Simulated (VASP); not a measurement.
# Settings for CO₂: self-consistent run

CO₂, P1 (no. 1), 36 atoms in the cell. PBE; PAW potentials O, C (PBE set). VASP 6.6.1.

Wanted: energy within 2 meV/atom; forces within 0.01 eV/Å.

What the run is for: forces in a large cell; Accuracy asked: standard; Cell repeated: 1 × 1 × 3.

Caution: the series after EDIFF ran at its loose choice, so their scatter is partly unfinished convergence.

POSCAR:
```
CO2
1.0
    5.6200000000      0.0000000000      0.0000000000
    0.0000000000      5.6200000000      0.0000000000
    0.0000000000      0.0000000000     16.8600000000
O C
24 12
Direct
    0.1709300000      0.3301650000      0.2210420000
    0.1660380000      0.3324550000      0.5576650000
    0.1684560000      0.3301930000      0.8879770000
    0.3477510000      0.6575440000      0.0578870000
    0.3305600000      0.6639980000      0.3897500000
    0.3395790000      0.6646880000      0.7210000000
    0.6692920000      0.1678510000      0.1104000000
    0.6655250000      0.1596850000      0.4427770000
    0.6679610000      0.1739930000      0.7784210000
    0.8350740000      0.8392170000      0.2769170000
    0.8292180000      0.8266760000      0.6126410000
    0.8360480000      0.8316100000      0.9474410000
    0.8428600000      0.6670080000      0.1100580000
    0.8313980000      0.6717530000      0.4452810000
    0.8367710000      0.6644960000      0.7779180000
[... 8 lines left out ...]
    0.1688010000      0.1645010000      0.7218250000
    0.0001390000      0.5093160000      0.1655200000
    0.0044650000      0.5008990000      0.4963030000
   -0.0009540000      0.4947350000      0.8317200000
    0.4943410000      0.5070840000     -0.0022950000
    0.4939500000      0.5093210000      0.3330220000
    0.4971890000      0.4989590000      0.6684270000
    0.4893190000     -0.0006480000      0.1661350000
    0.4993450000      0.0017620000      0.5021250000
    0.4970250000      0.0023240000      0.8335140000
    0.0059860000      0.0014840000      0.0003710000
    0.0004790000      0.0032440000      0.3303950000
    0.0038130000      0.0046330000      0.6678660000
```

The series start from Plane-wave cutoff (eV): 460; Projection operators (LREAL): Auto, ROPT -0.00025; Precision mode (PREC): Normal; Electronic threshold (eV): 1e-5; Parallel layout: defaults; Program: vasp_std; Bands a block (NSIM): NSIM=4. Each series keeps the choices made before it, and each single choice may use up half of a tolerance.

## Plane-wave cutoff (eV)

| Plane-wave cutoff (eV) | Energy less reference (meV/atom) | Forces, largest deviation (eV/Å) | SCF iterations |
|---|---|---|---|
| 360 | -14.0 | 0.095 | 17 |
| 400 | 1.2 | 0.024 | 16 |
| 460 | 0.6 | 0.008 | 17 |
| 520 | 0.7 | 0.020 | 16 |
| 640 (reference) | 0.0 | 0.000 | 16 |

Chosen: 640; the next looser run is off by more than half of the tolerance, so convergence isn't shown beyond this value.

## Projection operators (LREAL)

| Projection operators (LREAL) | Energy less reference (meV/atom) | Forces, largest deviation (eV/Å) | SCF iterations | Time (s) |
|---|---|---|---|---|
| Auto, ROPT -0.005 | -5.2 | 0.216 | 16 | 31 |
| Auto, ROPT -0.002 | 0.5 | 0.040 | 16 | 30 |
| Auto, ROPT -0.001 | 0.4 | 0.015 | 16 | 29 |
| Auto, ROPT -0.0005 | -0.3 | 0.009 | 16 | 33 |
| Auto, ROPT -0.00025 | -0.2 | 0.003 | 16 | 34 |
| Auto, ROPT -0.0001 | -0.1 | 0.001 | 16 | 35 |
| False (reference) | 0.0 | 0.000 | 16 | 40 |

Chosen: Auto, ROPT -0.00025, the loosest value from which every tighter one stays within half of the tolerance.

## Precision mode (PREC)

| Precision mode (PREC) | Energy less reference (meV/atom) | Forces, largest deviation (eV/Å) | SCF iterations | Time (s) |
|---|---|---|---|---|
| SingleN | -0.8 | 0.006 | 16 | 33 |
| Normal | 0.0 | 0.005 | 16 | 34 |
| Accurate (reference) | 0.0 | 0.000 | 16 | 60 |

Chosen: Normal.

## Electronic threshold (eV)

| Electronic threshold (eV) | Energy less reference (meV/atom) | Forces, largest deviation (eV/Å) | SCF iterations |
|---|---|---|---|
| 0.001 | 0.0 | 0.012 | 12 |
| 0.0001 | 0.0 | 0.003 | 14 |
| 1e-5 | 0.0 | 0.001 | 16 |
| 1e-6 | 0.0 | 0.000 | 19 |
| 1e-7 (reference) | 0.0 | 0.000 | 21 |

Chosen: 0.0001.

## Parallel layout

| Parallel layout | Energy less reference (meV/atom) | Forces, largest deviation (eV/Å) | SCF iterations |
|---|---|---|---|
| defaults | 0.0 | 0.000 | 14 |
| NCORE=2 | 0.0 | 0.002 | 14 |
| NCORE=4 | 0.0 | 0.002 | 14 |
| NCORE=8 | 0.0 | 0.003 | 14 |
| NPAR=2 | 0.0 | 0.002 | 14 |

Chosen: defaults.

## Program

| Program | Energy less reference (meV/atom) | Forces, largest deviation (eV/Å) | SCF iterations |
|---|---|---|---|
| vasp_std | 0.0 | 0.000 | 14 |
| vasp_gam | 0.0 | 0.002 | 14 |

Chosen: vasp_gam; it ran faster than the first row here, though the host's load varied.

## Bands a block (NSIM)

| Bands a block (NSIM) | Energy less reference (meV/atom) | Forces, largest deviation (eV/Å) | SCF iterations | Time (s) |
|---|---|---|---|---|
| NSIM=4 | 0.0 | 0.000 | 14 | 17 |
| NSIM=1 | 0.0 | 0.000 | 14 | 15 |
| NSIM=2 | 0.0 | 0.000 | 14 | 18 |
| NSIM=8 | 0.0 | 0.004 | 15 | 16 |
| NSIM=16 | 0.0 | 0.004 | 15 | 19 |

Chosen: NSIM=4.

## All choices together

| Input | Energy less reference (meV/atom) | Forces, largest deviation (eV/Å) |
|---|---|---|
| the program's defaults (naive) | 9.6 | 0.097 |
| chosen settings | -0.3 | 0.005 |
| reference settings throughout | 0.0 | 0.000 |

The chosen settings stay within the tolerance of the reference run, but the reference itself isn't shown to be converged in: Plane-wave cutoff (eV).

## The input

INCAR:
```
ALGO     = Normal         # electronic algorithm
EDIFF    = 1E-4           # SCF threshold, eV
EFERMI   = MIDGAP       
ENCUT    = 640            # plane-wave cutoff, eV
GGA      = PE             # functional
GGA_COMPAT= False        
ISIF     = 2              # what is computed and relaxed
ISMEAR   = 0              # smearing method
ISYM     = 0            
LASPH    = True           # aspherical terms in the spheres
LCHARG   = False          # write CHGCAR
LREAL    = Auto         
LWAVE    = False          # write WAVECAR
NELM     = 120            # most SCF steps
NSIM     = 4            
PREC     = Normal         # precision mode
ROPT     = -0.00025 -0.00025
SIGMA    = 0.03           # smearing width, eV
```

KPOINTS:
```
k-points
0
Gamma
  1 1 1
```

Commands:
```
cat potpaw_PBE.64/O/POTCAR potpaw_PBE.64/C/POTCAR > POTCAR
mpirun -np 8 vasp_gam > vasp.out
```

Limits: Only the k mesh 1 × 1 × 1 was run, so its error is untested.

The chosen input took VASP 6.6.1 17 s on 8 cores (AMD EPYC 7R13 (Zen 3)), a shared host.

## An input that fails: Gamma-only program on a mesh of k points

VASP's message: You are using the Gamma-point-only version with more than one k-point or some other non-Gamma k-point.

k mesh: 1 × 1 × 1 becomes 2 × 2 × 2.

Changes against the starting input:
```
- NELM = 120
+ NELM = 52
- vasp_std
+ vasp_gam
(KPOINTS)
-k-points
+Automatic mesh
-  1 1 1
+  2 2 2
+  0 0 0
```
